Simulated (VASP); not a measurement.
Set up this calculation in VASP 6.6.1, as the native input.

- Task: single point
- Functional: PBEsol
- Potentials or basis: VASP PAW PBE potentials, release 64 (Rh_pv, C)
- Cutoff: 520 eV
- k mesh: 16 × 16 × 16
- Occupations: gaussian, width 0.1 eV
- Spin: no spin polarisation
- Dipole correction: no
- Further INCAR settings: ALGO = Normal; EDIFF = 1e-06; NBANDS = 16

The structure of RhC lies in POSCAR:

```
RhC
1.0
    0.0000000000      2.1666550409      2.1666550409
    2.1666550409      0.0000000000      2.1666550409
    2.1666550409      2.1666550409      0.0000000000
Rh C
1 1
Direct
    0.5000000000      0.5000000000      0.5000000000
    0.0000000000      0.0000000000      0.0000000000
```

The cell isn't the ideal one: Zr replaced by Rh, lengths x 0.921, strained and moved within the space group.

One way to write it, as run:

INCAR

```
SYSTEM = RhC
PREC = Accurate
ENCUT = 520
EDIFF = 1E-6
ISMEAR = 0
SIGMA = 0.1
LREAL = .False.
LASPH = .True.
NELM = 80
ALGO = Normal
ISIF = 2
LWAVE = .False.
LCHARG = .False.
GGA = PS
NBANDS = 16
```

KPOINTS

```
regular mesh
0
Gamma
  16 16 16
  0 0 0
```

Potentials or basis: VASP PAW PBE potentials, release 64 (Rh_pv, C).

The run is started by

```bash
$ cat potpaw_PBE.64/Rh_pv/POTCAR potpaw_PBE.64/C/POTCAR > POTCAR
$ mpirun -np 1 vasp_std > vasp.out
```

Results of the run:

```yaml
Pressure: -8.3 GPa
Band_gap_on_the_k_mesh: none (metal or under the smearing width)
```

Caveat: the PAW data sets were made with another functional, which shifts forces and pressure a little.

Wall time 13 s on 1 thread of Intel(R) Xeon(R) 6975P-C (Granite Rapids), on a shared host, peak memory 0.17 GiB.
